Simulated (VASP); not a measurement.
# MgH2O2 in VASP: single point with PBE

Aim: the single point of MgH2O2 with PBE.

Everything below comes from runs of VASP 6.6.1. Logs are shortened: lines on timing, memory, paths and dates and some standing lists are left out, and cuts for length are marked.

## 1. The cell of the first run

The cell holds a slab with vacuum, 5 atoms: a = 3.057 Å, b = 3.153 Å, c = 31.925 Å, α = 90.00°, β = 90.00°, γ = 118.97°.

## 2. Single point, PBE (uniaxial strain)

File INCAR:

```
SYSTEM = MgH2O2
PREC = Accurate
ENCUT = 520
EDIFF = 1E-6
ISMEAR = 0
SIGMA = 0.01
LREAL = .FALSE.
LASPH = .TRUE.
NELM = 60
ALGO = Normal
ISIF = 2
LWAVE = .FALSE.
LCHARG = .FALSE.
LDIPOL = .TRUE.
IDIPOL = 3
DIPOL = 0.5 0.5 0.314
GGA = PE
NBANDS = 16
```

File KPOINTS:

```
regular mesh
0
G
  10 10 1
  0 0 0
```

File POSCAR:

```
MgH2O2
1.0
    3.0573693636      0.0044269453      0.0000000000
   -1.5314062166      2.7565940261      0.0000000000
    0.0000000000      0.0000000000     31.9254227055
Mg O H
1 2 2
Direct
    0.0295796916      0.0359700274      0.3140895624
    0.6962490222      0.3692907941      0.2816970233
    0.3629163865      0.7026517577      0.3464827460
    0.6963193654      0.3694333122      0.2515031617
    0.3633181144      0.7031078586      0.3766767787
```

Potentials or basis: VASP PAW PBE potentials, release 64 (Mg, O, H).

The run is started by

```console
$ cat potpaw_PBE.64/Mg/POTCAR potpaw_PBE.64/O/POTCAR potpaw_PBE.64/H/POTCAR > POTCAR
$ mpirun -np 1 vasp_std > vasp.out
```

OUTCAR:

```text
SYSTEM = MgH2O2
   PREC = Accurate
   ENCUT = 520
   EDIFF = 1E-6
   ISMEAR = 0
   LREAL = .FALSE.
   LASPH = .TRUE.
   NELM = 60
   ISIF = 2
   GGA = PE

 ion  position               nearest neighbor table
   1  0.030  0.036  0.314-   2 2.06   3 2.06   3 2.06   2 2.06   2 2.11   3 2.11
   2  0.696  0.369  0.282-   4 0.96   1 2.06   1 2.06   1 2.11
   3  0.363  0.703  0.346-   5 0.96   1 2.06   1 2.06   1 2.11
   4  0.696  0.369  0.252-   2 0.96
   5  0.363  0.703  0.377-   3 0.96

  LATTYP: Found a simple monoclinic cell.
 ALAT       =     3.0573725686
 B/A-ratio  =    10.4421106650
 C/A-ratio  =     1.0314128417
 COS(beta)  =    -0.4843682134

  Lattice vectors:

 A1 = (   3.0573693636,   0.0044269453,   0.0000000000)
 A2 = (   0.0000000000,   0.0000000000, -31.9254227055)
 A3 = (  -1.5314062166,   2.7565940261,   0.0000000000)

Analysis of symmetry for initial positions (statically):
=====================================================================
 Subroutine PRICEL returns:
 Original cell was already a primitive cell.

 Routine SETGRP: Setting up the symmetry group for a
 simple monoclinic supercell.

 Subroutine GETGRP returns: Found  1 space group operations
 (whereof  1 operations were pure point group operations)
 out of a pool of  4 trial point group operations.

The static configuration has the point symmetry C_1 .

Analysis of symmetry for dynamics (positions and initial velocities):
=====================================================================
 Subroutine PRICEL returns:
 Original cell was already a primitive cell.

 Routine SETGRP: Setting up the symmetry group for a
 simple monoclinic supercell.

 Subroutine GETGRP returns: Found  1 space group operations
 (whereof  1 operations were pure point group operations)
 out of a pool of  4 trial point group operations.

The dynamic configuration has the point symmetry C_1 .

 Subroutine INISYM returns: Found  1 space group operations
 (whereof  1 operations are pure point group operations),
 and found     1 'primitive' translations

----------------------------------------------------------------------------------------

                                     Primitive cell

  volume of cell :     269.2815

  direct lattice vectors                    reciprocal lattice vectors
     3.057369364  0.004426945  0.000000000     0.326815679  0.181560127  0.000000000
    -1.531406217  2.756594026  0.000000000    -0.000524849  0.362474936  0.000000000
     0.000000000  0.000000000 31.925422706     0.000000000  0.000000000  0.031323000

  length of vectors
     3.057372569  3.153413329 31.925422706     0.373861696  0.362475316  0.031323000

  position of ions in fractional coordinates (direct lattice)
     0.029579692  0.035970027  0.314089562
     0.696249022  0.369290794  0.281697023
     0.362916386  0.702651758  0.346482746
     0.696319365  0.369433312  0.251503162
     0.363318114  0.703107859  0.376676779

  ion indices of the primitive-cell ions
   primitive index   ion index
                 1           1
                 2           2
                 3           3
                 4           4
                 5           5

----------------------------------------------------------------------------------------

 KPOINTS: regular mesh

Automatic generation of k-mesh.
 Grid dimensions read from file:
 generate k-points for:   10   10    1

 Generating k-lattice:

  Cartesian coordinates                     Fractional coordinates (reciprocal lattice)
     0.032681568  0.018156013  0.000000000     0.100000000 -0.000000000  0.000000000
    -0.000052485  0.036247494  0.000000000     0.000000000  0.100000000  0.000000000
     0.000000000  0.000000000  0.031323000     0.000000000  0.000000000  1.000000000

  Length of vectors
     0.037386170  0.036247532  0.031323000

  Shift w.r.t. Gamma in fractional coordinates (k-lattice)
     0.000000000  0.000000000  0.000000000

 Subroutine IBZKPT returns following result:
 ===========================================

 Found     52 irreducible k-points:

 Following reciprocal coordinates:
            Coordinates               Weight
  0.000000  0.000000  0.000000      1.000000
  0.100000 -0.000000  0.000000      2.000000
  0.200000 -0.000000  0.000000      2.000000
  0.300000  0.000000  0.000000      2.000000
  0.400000 -0.000000  0.000000      2.000000
  0.500000 -0.000000  0.000000      1.000000
[... 16 lines left out ...]
 -0.400000  0.200000  0.000000      2.000000
 -0.300000  0.200000  0.000000      2.000000
 [... further k-points ...]
   k-points           NKPTS =     52   k-points in BZ     NKDIM =     52   number of bands    NBANDS=     16
   number of dos      NEDOS =    301   number of ions     NIONS =      5
   total plane-waves  NPLWV = 138240
   dimension x,y,z NGX =    24 NGY =   24 NGZ =  240
   dimension x,y,z NGXF=    48 NGYF=   48 NGZF=  480
   ions per type =               1   2   2
   NGX,Y,Z   is equivalent  to a cutoff of  13.05, 12.65, 12.50 a.u.
   NGXF,Y,Z  is equivalent  to a cutoff of  26.10, 25.31, 25.00 a.u.
 SYSTEM =  MgH2O2
   PREC   = accura    normal or accurate (medium, high low for compatibility)
   ISTART =      0    job   : 0-new  1-cont  2-samecut
   ICHARG =      2    charge: 1-file 2-atom 10-const
   ISPIN  =      1    spin polarized calculation?
   LNONCOLLINEAR =      F non collinear calculations
   LSORBIT =      F    spin-orbit coupling
   LASPH  =      T    aspherical Exc in radial PAW
   ENCUT  =  520.0 eV  38.22 Ry    6.18 a.u.   5.68  5.86 59.36*2*pi/ulx,y,z
   NELM   =     60;   NELMIN=  2; NELMDL= -5     # of ELM steps
   EDIFF  = 0.1E-05   stopping-criterion for ELM
   LREAL  =      F    real-space projection
   EDIFFG = 0.1E-04   stopping-criterion for IOM
   NSW    =      0    number of steps for IOM
   IBRION =     -1    ionic relax: 0-MD 1-quasi-New 2-CG
   NFREE  =      0    steps in history (QN), initial steepest desc. (CG)
   ISIF   =      2    stress and relaxation
   ISYM   =      2    0-nonsym 1-usesym 2-fastsym
   POTIM  = 0.5000    time-step for ionic-motion
   TEBEG  =    0.0;   TEEND  =   0.0 temperature during run
   PSTRESS=    0.0 pullay stress
   NELECT =      16.0000    total number of electrons
   NUPDOWN=      -1.0000    fix difference up-down
   EMIN   =  10.00;   EMAX   =-10.00  energy-range for DOS
   EFERMI =   0.00;   METHOD = LEGACY
   ISMEAR =     0;   SIGMA  =   0.01  broadening in eV -4-tet -1-fermi 0-gaus
   EFERMI_NEDOS =   21; number of points for ismear=-14 and -15
   IALGO  =     38    algorithm
   IMIX   =      4    mixing-type and parameters
     AMIX     =   0.40;   BMIX     =  1.00
     AMIX_MAG =   1.60;   BMIX_MAG =  1.00
  volume/ion in A,a.u.               =      53.86       363.44
  Fermi-wavevector in a.u.,A,eV,Ry     =   0.638821  1.207197  5.552435  0.408092
  Thomas-Fermi vector in A             =   1.704290
   LORBIT       =      0    0 simple, 1 ext, 2 COOP (PROOUT), +10 PAW based schemes
   GGA     = PE    functional components
   LHFCALC =     F    Hartree Fock is set to
   AEXX    =    0.0000 exact exchange contribution
   IVDW    =     0    specifies the selected vdW correction
   LEPSILON=     F    determine dielectric tensor
   LRPA    =     F    only Hartree local field effects (RPA)
 non-spin polarized calculation
 Gauss-broadening in eV      SIGMA  =   0.01
  energy-cutoff  :      520.00
  volume of cell :      269.28
 maximum number of plane-waves:      7352
   NGX = 11   NGY = 11   NGZ =119

 dipolmoment           0.000000      0.000000     -0.000003 electrons x Angstroem

 number of electron      16.0000001 magnetization

 dipolmoment           0.000000      0.000000      0.000019 electrons x Angstroem

 Free energy of the ion-electron system (eV)
  ---------------------------------------------------
  ext. energy  EPLUGINS =         0.00000000
  ---------------------------------------------------
  free energy    TOTEN  =       -26.77300124 eV

  energy without entropy =      -26.77300124  energy(sigma->0) =      -26.77300124

 E-fermi :  -3.5741     XC(G=0):  -1.8384

 val. band max:       -3.6565865254   @ k =   0.0000   0.0000   0.0000
 cond. band min:      -0.4855101097   @ k =   0.0000   0.0000   0.0000
 fundamental gap:      3.1710764157
 Fermi energy:        -3.5741071356

 k-point     1 :       0.0000    0.0000    0.0000
  band No.  band energies     occupation
      1     -21.7290      2.00000
      2     -21.1432      2.00000
      3     -10.1447      2.00000
      4      -7.9503      2.00000
      5      -4.3575      2.00000
      6      -4.2089      2.00000
[... 8 lines left out ...]
     15       1.9956      0.00000
     16       2.7509      0.00000

 k-point     2 :       0.1000   -0.0000    0.0000
  band No.  band energies     occupation
      1     -21.6780      2.00000
      2     -21.1207      2.00000
      3     -10.0757      2.00000
      4      -7.9728      2.00000
      5      -4.4920      2.00000
      6      -4.3592      2.00000
[... 8 lines left out ...]
     15       2.2244      0.00000
     16       2.9597      0.00000

 k-point     3 :       0.2000   -0.0000    0.0000
  band No.  band energies     occupation
      1     -21.5391      2.00000
      2     -21.0635      2.00000
      3      -9.8821      2.00000
      4      -8.0510      2.00000
      5      -5.0421      2.00000
      6      -4.6326      2.00000
[... 8 lines left out ...]
     15       2.8810      0.00000
     16       3.5751      0.00000
[... 362 lines left out ...]
 k-point    23 :      -0.4000    0.2000    0.0000
  band No.  band energies     occupation
      1     -21.2531      2.00000
      2     -20.9706      2.00000
      3      -9.4367      2.00000
      4      -8.2869      2.00000
      5      -5.8054      2.00000
      6      -5.5479      2.00000
[... 8 lines left out ...]
     15       4.6001      0.00000
     16       5.2428      0.00000

 k-point    24 :      -0.3000    0.2000    0.0000
  band No.  band energies     occupation
      1     -21.4133      2.00000
      2     -21.0164      2.00000
      3      -9.6986      2.00000
      4      -8.1367      2.00000
      5      -5.4044      2.00000
      6      -5.1585      2.00000
[... 8 lines left out ...]
     15       3.5408      0.00000
     16       4.2089      0.00000

 [... further k-points ...]

------------------------ aborting loop because EDIFF is reached ----------------------------------------

 vacuum level on the upper side and lower side of the slab       (xc-potential included)        -0.007        -0.008

  FORCE on cell =-STRESS in cart. coord.  units (eV):
  Direction    XX          YY          ZZ          XY          YZ          ZX
  --------------------------------------------------------------------------------------
  -------------------------------------------------------------------------------------
  Total        1.7047301      0.3540504      0.4872839     -0.0056429     -0.1033196      0.0015973
  in kB       10.1428412      2.1065371      2.8992529     -0.0335741     -0.6147333      0.0095034
  external PRESSURE =       5.0495437 kB  Pullay stress =       0.0000000 kB

 VOLUME and BASIS-vectors are now :
 -----------------------------------------------------------------------------
  energy-cutoff  :      520.00
  volume of cell :      269.28
      direct lattice vectors                 reciprocal lattice vectors
     3.057369364  0.004426945  0.000000000     0.326815679  0.181560127  0.000000000
    -1.531406217  2.756594026  0.000000000    -0.000524849  0.362474936  0.000000000
     0.000000000  0.000000000 31.925422706     0.000000000  0.000000000  0.031323000

 POSITION                                       TOTAL-FORCE (eV/Angst)
 -----------------------------------------------------------------------------------
      0.03535      0.09929     10.02744         0.000153      0.000183      0.000021
      1.56316      1.02107      8.99330        -0.001269      0.071326     -0.102188
      0.03352      1.93853     11.06161         0.001283     -0.070609      0.103016
      1.56315      1.02146      8.02934         0.000155     -0.011324     -0.089196
      0.03405      1.93979     12.02557        -0.000322      0.010424      0.088347
 -----------------------------------------------------------------------------------
    total drift:                               -0.000028      0.000103      0.000527

  FREE ENERGIE OF THE ION-ELECTRON SYSTEM (eV)
  ---------------------------------------------------
  free  energy   TOTEN  =       -26.7730012394 eV

  energy  without entropy=      -26.7730012394  energy(sigma->0) =      -26.77300124

 vacuum level on the upper side and lower side of the slab         0.681         0.680
```

Run time: 5.7 min. Hardware: 1 thread of Intel Xeon 8259CL, shared host; peak memory 0.5 GiB.

What came out:

* Free energy: -26.7730 eV
* Largest force: 0.125 eV/Å
* Band gap on the k mesh: 3.17 eV

Forces in eV/Å, atoms in the order of the input:
```
Mg   0.000  0.000  0.000
O   -0.001  0.071 -0.102
O    0.001 -0.071  0.103
H    0.000 -0.011 -0.089
H    0.000  0.010  0.088
```

Caveat: the cell differs from its parent crystal (uniaxial strain).
